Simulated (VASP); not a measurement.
# Ca3Zn8As8 (a cell with a defect) in VASP: a series of runs

Runs on Ca3Zn8As8 (a cell with a defect). Level: PBE. Tasks: single point.

Everything below comes from runs of VASP 6.6.1. Logs are shortened: lines on timing, memory, paths and dates and some standing lists are left out, and cuts for length are marked.

## Step 1: The crystal as given

The cell holds a defect, 19 atoms: a = 8.321 Å, b = 8.321 Å, c = 7.007 Å, α = 90.00°, β = 90.00°, γ = 120.00°.

## Step 2: Single point, PBE

INCAR

```
ALGO = Fast
EDIFF = 1E-7
ENCUT = 520
GGA = PE
ISIF = 2
ISMEAR = 0
LASPH = True
LCHARG = False
LREAL = Auto
LWAVE = False
NBANDS = 98
NELM = 100
PREC = Accurate
SIGMA = 0.1
```

KPOINTS

```
k-points
0
Gamma
  2 2 2
```

POSCAR

```
Ca3Zn8As8
1.0
    8.3207255800      0.0000009100      0.0000000000
   -4.1603620000      7.2059601800      0.0000000000
    0.0000000000      0.0000000000      7.0072410000
As Ca Zn
8 3 8
Direct
    0.1665721262      0.3320739761      0.2590780023
    0.3322853559      0.1659596595      0.7499960398
    0.1667220934      0.8346124178      0.2595249685
    0.3338446448      0.6667741115      0.7407281982
    0.6641744203      0.3319660858      0.2592613840
    0.8313995682      0.1639729077      0.7402778069
    0.6658067736      0.8326889470      0.2497993147
    0.8313062857      0.6664440440      0.7407908476
   -0.0009190073     -0.0008123829     -0.0000716402
    0.4991108325     -0.0005265716     -0.0000957581
    0.4989013898      0.4992703895      0.0000498056
    0.1649846581      0.3333354320      0.6267483878
    0.3323782910      0.1663279657      0.3788947747
    0.1647715899      0.8313909181      0.6271529693
    0.3312653244      0.6655831532      0.3730067226
    0.6667328174      0.3329003122      0.6267104271
    0.8331534282      0.1672864145      0.3724089124
    0.6654830299      0.8322219725      0.6205974648
    0.8330835156      0.6654058754      0.3729494961
```

Potentials or basis: VASP PAW PBE potentials, release 64 (As, Ca_sv, Zn).

Run with:

```
> cat potpaw_PBE.64/As/POTCAR potpaw_PBE.64/Ca_sv/POTCAR potpaw_PBE.64/Zn/POTCAR > POTCAR
> mpirun -np 1 vasp_std > vasp.out
```

OUTCAR:

```text
EDIFF = 1E-7
   ENCUT = 520
   GGA = PE
   ISIF = 2
   ISMEAR = 0
   LASPH = True
   LREAL = Auto
   NELM = 100
   PREC = Accurate

 ion  position               nearest neighbor table
   1  0.167  0.332  0.259-  17 2.53  13 2.53  15 2.53  12 2.58  11 3.00   9 3.01
   2  0.332  0.166  0.750-  14 2.56  16 2.56  12 2.56  13 2.60   9 2.97  10 2.97  11 2.97
   3  0.167  0.835  0.260-  15 2.53  19 2.53  13 2.53  14 2.58   9 3.01  10 3.01
   4  0.334  0.667  0.741-  12 2.53  14 2.53  18 2.53  15 2.58  11 3.01  10 3.01
   5  0.664  0.332  0.259-  19 2.53  17 2.53  13 2.53  16 2.57  11 3.01  10 3.01
   6  0.831  0.164  0.740-  12 2.53  16 2.53  18 2.53  17 2.58  10 3.01   9 3.01
   7  0.666  0.833  0.250-  17 2.56  19 2.56  15 2.56  18 2.60   9 2.97  11 2.97  10 2.97
   8  0.831  0.666  0.741-  14 2.53  16 2.53  18 2.53  19 2.58  11 3.01   9 3.01
   9  0.999  0.999  1.000-   2 2.97   7 2.97   3 3.01   8 3.01   6 3.01   1 3.01
  10  0.499  0.999  1.000-   2 2.97   7 2.97   6 3.01   5 3.01   4 3.01   3 3.01
  11  0.499  0.499  0.000-   7 2.97   2 2.97   1 3.00   8 3.01   5 3.01   4 3.01
  12  0.165  0.333  0.627-   4 2.53   6 2.53   2 2.56   1 2.58  13 2.97  15 2.98  17 2.98
  13  0.332  0.166  0.379-   1 2.53   3 2.53   5 2.53   2 2.60  16 2.97  12 2.97  14 2.98
  14  0.165  0.831  0.627-   8 2.53   4 2.53   2 2.56   3 2.58  13 2.98  19 2.98  15 2.98
  15  0.331  0.666  0.373-   3 2.53   1 2.53   7 2.56   4 2.58  18 2.97  12 2.98  14 2.98
  16  0.667  0.333  0.627-   6 2.53   8 2.53   2 2.56   5 2.57  13 2.97  17 2.98  19 2.98
  17  0.833  0.167  0.372-   1 2.53   5 2.53   7 2.56   6 2.58  18 2.98  12 2.98  16 2.98
  18  0.665  0.832  0.621-   6 2.53   8 2.53   4 2.53   7 2.60  15 2.97  19 2.97  17 2.98
  19  0.833  0.665  0.373-   5 2.53   3 2.53   7 2.56   8 2.58  18 2.97  14 2.98  16 2.98

  LATTYP: Found a hexagonal cell.
 ALAT       =     8.3207255800
 C/A-ratio  =     0.8421430238

  Lattice vectors:

 A1 = (   8.3207255800,   0.0000009100,   0.0000000000)
 A2 = (  -4.1603620000,   7.2059601800,   0.0000000000)
 A3 = (   0.0000000000,   0.0000000000,   7.0072410000)

Analysis of symmetry for initial positions (statically):
=====================================================================
 Subroutine PRICEL returns:
 Original cell was already a primitive cell.

 Routine SETGRP: Setting up the symmetry group for a
 hexagonal supercell.

 Subroutine GETGRP returns: Found  1 space group operations
 (whereof  1 operations were pure point group operations)
 out of a pool of 24 trial point group operations.

The static configuration has the point symmetry C_1 .

Analysis of symmetry for dynamics (positions and initial velocities):
=====================================================================
 Subroutine PRICEL returns:
 Original cell was already a primitive cell.

 Routine SETGRP: Setting up the symmetry group for a
 hexagonal supercell.

 Subroutine GETGRP returns: Found  1 space group operations
 (whereof  1 operations were pure point group operations)
 out of a pool of 24 trial point group operations.

The dynamic configuration has the point symmetry C_1 .

 Subroutine INISYM returns: Found  1 space group operations
 (whereof  1 operations are pure point group operations),
 and found     1 'primitive' translations

----------------------------------------------------------------------------------------

                                     Primitive cell

  volume of cell :     420.1459

  direct lattice vectors                    reciprocal lattice vectors
     8.320725580  0.000000910  0.000000000     0.120181819  0.069386988  0.000000000
    -4.160362000  7.205960180  0.000000000    -0.000000015  0.138774003  0.000000000
     0.000000000  0.000000000  7.007241000     0.000000000  0.000000000  0.142709520

  length of vectors
     8.320725580  8.320725575  7.007241000     0.138774003  0.138774003  0.142709520

  position of ions in fractional coordinates (direct lattice)
     0.166572126  0.332073976  0.259078002
     0.332285356  0.165959659  0.749996040
     0.166722093  0.834612418  0.259524969
     0.333844645  0.666774111  0.740728198
     0.664174420  0.331966086  0.259261384
     0.831399568  0.163972908  0.740277807
[... 11 lines left out ...]
     0.665483030  0.832221973  0.620597465
     0.833083516  0.665405875  0.372949496

  ion indices of the primitive-cell ions
   primitive index   ion index
                 1           1
                 2           2
                 3           3
                 4           4
                 5           5
                 6           6
[... 11 lines left out ...]
                18          18
                19          19

----------------------------------------------------------------------------------------

 KPOINTS: k-points

Automatic generation of k-mesh.
 Grid dimensions read from file:
 generate k-points for:    2    2    2

 Generating k-lattice:

  Cartesian coordinates                     Fractional coordinates (reciprocal lattice)
     0.060090910  0.034693494  0.000000000     0.500000000  0.000000000  0.000000000
    -0.000000008  0.069387001  0.000000000     0.000000000  0.500000000  0.000000000
     0.000000000  0.000000000  0.071354760     0.000000000  0.000000000  0.500000000

  Length of vectors
     0.069387001  0.069387001  0.071354760

  Shift w.r.t. Gamma in fractional coordinates (k-lattice)
     0.000000000  0.000000000  0.000000000

 Subroutine IBZKPT returns following result:
 ===========================================

 Found      8 irreducible k-points:

 Following reciprocal coordinates:
            Coordinates               Weight
  0.000000  0.000000  0.000000      1.000000
  0.500000 -0.000000  0.000000      1.000000
  0.000000  0.500000  0.000000      1.000000
  0.500000  0.500000  0.000000      1.000000
  0.000000  0.000000  0.500000      1.000000
  0.500000 -0.000000  0.500000      1.000000
  0.000000  0.500000  0.500000      1.000000
  0.500000  0.500000  0.500000      1.000000
   k-points           NKPTS =      8   k-points in BZ     NKDIM =      8   number of bands    NBANDS=     98
   number of dos      NEDOS =    301   number of ions     NIONS =     19
   total plane-waves  NPLWV = 221184
   dimension x,y,z NGX =    64 NGY =   64 NGZ =   54
   dimension x,y,z NGXF=   128 NGYF=  128 NGZF=  108
   ions per type =               8   3   8
   NGX,Y,Z   is equivalent  to a cutoff of  12.79, 12.79, 12.81 a.u.
   NGXF,Y,Z  is equivalent  to a cutoff of  25.57, 25.57, 25.62 a.u.
 SYSTEM =  unknown system
   PREC   = accura    normal or accurate (medium, high low for compatibility)
   ISTART =      0    job   : 0-new  1-cont  2-samecut
   ICHARG =      2    charge: 1-file 2-atom 10-const
   ISPIN  =      1    spin polarized calculation?
   LNONCOLLINEAR =      F non collinear calculations
   LSORBIT =      F    spin-orbit coupling
   LASPH  =      T    aspherical Exc in radial PAW
   ENCUT  =  520.0 eV  38.22 Ry    6.18 a.u.  15.47 15.47 13.03*2*pi/ulx,y,z
   NELM   =    100;   NELMIN=  2; NELMDL= -5     # of ELM steps
   EDIFF  = 0.1E-06   stopping-criterion for ELM
   LREAL  =      T    real-space projection
   EDIFFG = 0.1E-05   stopping-criterion for IOM
   NSW    =      0    number of steps for IOM
   IBRION =     -1    ionic relax: 0-MD 1-quasi-New 2-CG
   NFREE  =      0    steps in history (QN), initial steepest desc. (CG)
   ISIF   =      2    stress and relaxation
   ISYM   =      2    0-nonsym 1-usesym 2-fastsym
   POTIM  = 0.5000    time-step for ionic-motion
   TEBEG  =    0.0;   TEEND  =   0.0 temperature during run
   PSTRESS=    0.0 pullay stress
   NELECT =     166.0000    total number of electrons
   NUPDOWN=      -1.0000    fix difference up-down
   EMIN   =  10.00;   EMAX   =-10.00  energy-range for DOS
   EFERMI =   0.00;   METHOD = LEGACY
   ISMEAR =     0;   SIGMA  =   0.10  broadening in eV -4-tet -1-fermi 0-gaus
   EFERMI_NEDOS =   21; number of points for ismear=-14 and -15
   IALGO  =     68    algorithm
   IMIX   =      4    mixing-type and parameters
     AMIX     =   0.40;   BMIX     =  1.00
     AMIX_MAG =   1.60;   BMIX_MAG =  1.00
  volume/ion in A,a.u.               =      22.11       149.23
  Fermi-wavevector in a.u.,A,eV,Ry     =   1.201280  2.270090 19.634200  1.443073
  Thomas-Fermi vector in A             =   2.337093
   LORBIT       =      0    0 simple, 1 ext, 2 COOP (PROOUT), +10 PAW based schemes
   GGA     = PE    functional components
   LHFCALC =     F    Hartree Fock is set to
   AEXX    =    0.0000 exact exchange contribution
   IVDW    =     0    specifies the selected vdW correction
   LEPSILON=     F    determine dielectric tensor
   LRPA    =     F    only Hartree local field effects (RPA)
 non-spin polarized calculation
 RMM-DIIS sequential band-by-band and
 Gauss-broadening in eV      SIGMA  =   0.10
  energy-cutoff  :      520.00
  volume of cell :      420.15
 maximum number of plane-waves:     11402
 NGX is ok and might be reduce to    64
   NGX = 31   NGY = 31   NGZ = 27

 number of electron     166.0000011 magnetization

 Free energy of the ion-electron system (eV)
  ---------------------------------------------------
  ext. energy  EPLUGINS =         0.00000000
  ---------------------------------------------------
  free energy    TOTEN  =       -61.10039973 eV

  energy without entropy =      -61.07520367  energy(sigma->0) =      -61.08780170

 E-fermi :   2.5068     XC(G=0):  -9.5857

 val. band max:        2.4026654680   @ k =   0.0000   0.0000   0.5000
 cond. band min:       2.6015174706   @ k =   0.0000   0.0000   0.5000
 fundamental gap:      0.1988520026
 Fermi energy:         2.5067611467

 k-point     1 :       0.0000    0.0000    0.0000
  band No.  band energies     occupation
      1     -37.9824      2.00000
      2     -37.9793      2.00000
      3     -37.9771      2.00000
      4     -19.0675      2.00000
      5     -19.0524      2.00000
      6     -19.0445      2.00000
[... 87 lines left out ...]
     94       5.8412      0.00000
     95       5.9693      0.00000

 k-point     2 :       0.5000   -0.0000    0.0000
  band No.  band energies     occupation
      1     -37.9813      2.00000
      2     -37.9802      2.00000
      3     -37.9774      2.00000
      4     -19.0561      2.00000
      5     -19.0498      2.00000
      6     -19.0434      2.00000
[... 675 lines left out ...]
     94       6.0976      0.00000
     95       6.3480      0.00000
 [bands above 95 left out]

------------------------ aborting loop because EDIFF is reached ----------------------------------------

  FORCE on cell =-STRESS in cart. coord.  units (eV):
  Direction    XX          YY          ZZ          XY          YZ          ZX
  --------------------------------------------------------------------------------------
  -------------------------------------------------------------------------------------
  Total       -0.5272478     -0.5276509      3.2432841      0.0058807      0.0093819     -0.0119961
  in kB       -2.0105979     -2.0121351     12.3678848      0.0224254      0.0357769     -0.0457457
  external PRESSURE =       2.7817173 kB  Pullay stress =       0.0000000 kB

 VOLUME and BASIS-vectors are now :
 -----------------------------------------------------------------------------
  energy-cutoff  :      520.00
  volume of cell :      420.15
      direct lattice vectors                 reciprocal lattice vectors
     8.320725580  0.000000910  0.000000000     0.120181819  0.069386988  0.000000000
    -4.160362000  7.205960180  0.000000000    -0.000000015  0.138774003  0.000000000
     0.000000000  0.000000000  7.007241000     0.000000000  0.000000000  0.142709520

 POSITION                                       TOTAL-FORCE (eV/Angst)
 -----------------------------------------------------------------------------------
      0.00445      2.39291      1.81542         0.000962     -0.007905     -0.028035
      2.07440      1.19590      5.25540         0.002622      0.005173      0.027034
     -2.08504      6.01418      1.81855        -0.007520      0.000031     -0.029796
      0.00381      4.80475      5.19046         0.009827     -0.000618      0.024140
      4.14531      2.39213      1.81671        -0.005955     -0.003591     -0.031672
      6.23566      1.18158      5.18730        -0.002094      0.001333      0.026954
[... 11 lines left out ...]
      2.07496      5.99696      4.34868        -0.000562      0.002636      0.017600
      4.16353      4.79489      2.61335        -0.001678      0.003096     -0.008844
 -----------------------------------------------------------------------------------
    total drift:                                0.004196      0.001582      0.001067

  FREE ENERGIE OF THE ION-ELECTRON SYSTEM (eV)
  ---------------------------------------------------
  free  energy   TOTEN  =       -61.1003997320 eV

  energy  without entropy=      -61.0752036716  energy(sigma->0) =      -61.08780170
```

Run time: 11 min. Hardware: 1 thread of Intel Xeon 6975P-C (Granite Rapids), shared host; peak memory 0.6 GiB.

Results:

```
Free energy            : -61.1004 eV
Pressure               : 0.3 GPa
Largest force          : 0.032 eV/Å
Band gap on the k mesh : none (metal or under the smearing width)
```

Forces on the atoms (eV/Å):
```
As   0.001 -0.008 -0.028
As   0.003  0.005  0.027
As  -0.008  0.000 -0.030
As   0.010 -0.001  0.024
As  -0.006 -0.004 -0.032
As  -0.002  0.001  0.027
As  -0.001  0.002 -0.031
As  -0.004 -0.001  0.022
Ca  -0.002  0.003 -0.001
Ca   0.002 -0.001  0.000
Ca   0.001  0.001 -0.003
Zn   0.004 -0.004  0.014
Zn   0.003 -0.001 -0.010
Zn   0.005  0.003  0.009
Zn   0.001  0.002 -0.010
Zn  -0.002  0.001  0.015
Zn  -0.003 -0.004 -0.003
Zn  -0.001  0.003  0.018
Zn  -0.002  0.003 -0.009
```

Stress tensor (GPa, compression positive):
```
-0.20  0.00  0.00
 0.00 -0.20  0.00
 0.00  0.00  1.24
```

Levels at points of the mesh, in eV from the Fermi level:
| k point | band 81 | band 82 | band 83 | band 84 | band 85 | band 86 |
| --- | --- | --- | --- | --- | --- | --- |
| (0.00, 0.00, 0.00) | -0.30 | 0.64 | 0.73 | 0.73 | 1.22 | 1.47 |
| (0.50, 0.00, 0.00) | -0.33 | -0.22 | -0.12 | 0.11 | 2.02 | 2.36 |
| (0.00, 0.50, 0.00) | -0.33 | -0.22 | -0.12 | 0.11 | 2.02 | 2.36 |
| (0.50, 0.50, 0.00) | -0.33 | -0.22 | -0.12 | 0.11 | 2.02 | 2.36 |
| (0.00, 0.00, 0.50) | -0.11 | -0.10 | 0.09 | 0.10 | 1.28 | 2.23 |
| (0.50, 0.00, 0.50) | -0.78 | -0.63 | -0.18 | -0.14 | 2.22 | 2.43 |
| (0.00, 0.50, 0.50) | -0.78 | -0.63 | -0.18 | -0.14 | 2.22 | 2.42 |
| (0.50, 0.50, 0.50) | -0.78 | -0.63 | -0.18 | -0.14 | 2.22 | 2.42 |

Caveat: the k mesh is coarse (spacing up to 0.45 Å⁻¹), so the values aren't converged.

## Step 3: Single point, PBE

INCAR

```
ALGO = Fast ; EDIFF = 1E-7
ENCUT = 520 ; GGA = PE
ISIF = 2 ; ISMEAR = 0
LASPH = True ; LCHARG = True
LELF = True ; LREAL = Auto
LVHAR = True ; LWAVE = False
NBANDS = 98 ; NELM = 80
PREC = Accurate ; SIGMA = 0.1
```

KPOINTS is that of step 2.

POSCAR

```
Ca3Zn8As8
1.0
    8.3207255800      0.0000009100      0.0000000000
   -4.1603620000      7.2059601800      0.0000000000
    0.0000000000      0.0000000000      7.0072410000
As Ca Zn
8 3 8
Direct
    0.1655734373      0.3285964383      0.2587746019
    0.3412688317      0.1794092192      0.7525640976
    0.1586927909      0.8224849579      0.2501647938
    0.3363645528      0.6701496502      0.7409355551
    0.6552252759      0.3043335446      0.2785455788
    0.8355907485      0.1763121372      0.7495045482
    0.6612027870      0.8192116319      0.2469331367
    0.8502911238      0.6944107518      0.7212737510
    0.0044020854      0.0107763565     -0.0007971754
    0.4930092692     -0.0119297701      0.0004559569
    0.5687869463      0.4992068222     -0.0002211998
    0.1658707352      0.3395713809      0.6281693465
    0.3158757554      0.1524791541      0.3773540827
    0.1840630894      0.8492185191      0.6207681454
    0.3256437844      0.6591382113      0.3714865808
    0.6771789913      0.3485928760      0.6341320357
    0.8341964787      0.1494807373      0.3789120426
    0.6628045189      0.8462695109      0.6223360949
    0.8280186671      0.6501744569      0.3656717387
```

Potentials or basis: VASP PAW PBE potentials, release 64 (As, Ca_sv, Zn).

Run with:

```
> cat potpaw_PBE.64/As/POTCAR potpaw_PBE.64/Ca_sv/POTCAR potpaw_PBE.64/Zn/POTCAR > POTCAR
> mpirun -np 1 vasp_std > vasp.out
```

Wall time 15 min (1 thread of Intel Xeon 6975P-C (Granite Rapids), shared host); peak memory 0.6 GiB.

The run converged. Its results:

```
Free energy            : -60.6910 eV
Pressure               : 0.8 GPa
Largest force          : 0.885 eV/Å
Band gap on the k mesh : none (metal or under the smearing width)
```

Forces on the atoms (eV/Å):
```
As   0.065  0.030 -0.065
As   0.024 -0.088 -0.034
As   0.066  0.063  0.038
As   0.067 -0.034  0.063
As   0.040  0.188 -0.143
As   0.070 -0.063 -0.038
As   0.025  0.089  0.041
As   0.036 -0.189  0.139
Ca   0.047 -0.061  0.000
Ca   0.049  0.059  0.001
Ca  -0.885  0.004  0.003
Zn   0.047 -0.014 -0.014
Zn   0.114  0.064 -0.005
Zn  -0.011 -0.079  0.019
Zn   0.048  0.018  0.015
Zn   0.050 -0.038  0.036
Zn  -0.013  0.077 -0.020
Zn   0.114 -0.064  0.002
Zn   0.047  0.038 -0.039
```

Stress tensor (GPa, compression positive):
```
-0.09  0.00  0.00
 0.00  0.27 -0.14
 0.00 -0.14  2.11
```

Levels at points of the mesh, in eV from the Fermi level:
```csv
k point,band 80,band 81,band 82,band 83,band 84,band 85,band 86,band 87
"(0.00, 0.00, 0.00)",-0.30,-0.28,0.52,0.64,0.70,1.18,1.44,1.56
"(0.50, 0.00, 0.00)",-0.79,-0.36,-0.24,-0.15,0.04,2.01,2.28,2.85
"(0.00, 0.50, 0.00)",-0.89,-0.29,-0.25,0.00,0.21,1.96,2.40,2.66
"(0.50, 0.50, 0.00)",-0.79,-0.36,-0.24,-0.15,0.04,2.01,2.28,2.85
"(0.00, 0.00, 0.50)",-0.45,-0.19,-0.11,0.09,0.16,1.24,2.00,2.01
"(0.50, 0.00, 0.50)",-0.88,-0.70,-0.58,-0.22,-0.15,2.15,2.28,2.44
"(0.00, 0.50, 0.50)",-0.85,-0.77,-0.65,-0.22,-0.15,2.10,2.38,2.44
"(0.50, 0.50, 0.50)",-0.88,-0.70,-0.58,-0.22,-0.15,2.15,2.28,2.44
```

Caveat: the k mesh is coarse (spacing up to 0.45 Å⁻¹), so the values aren't converged.

(Continued in part 2 of 2.)
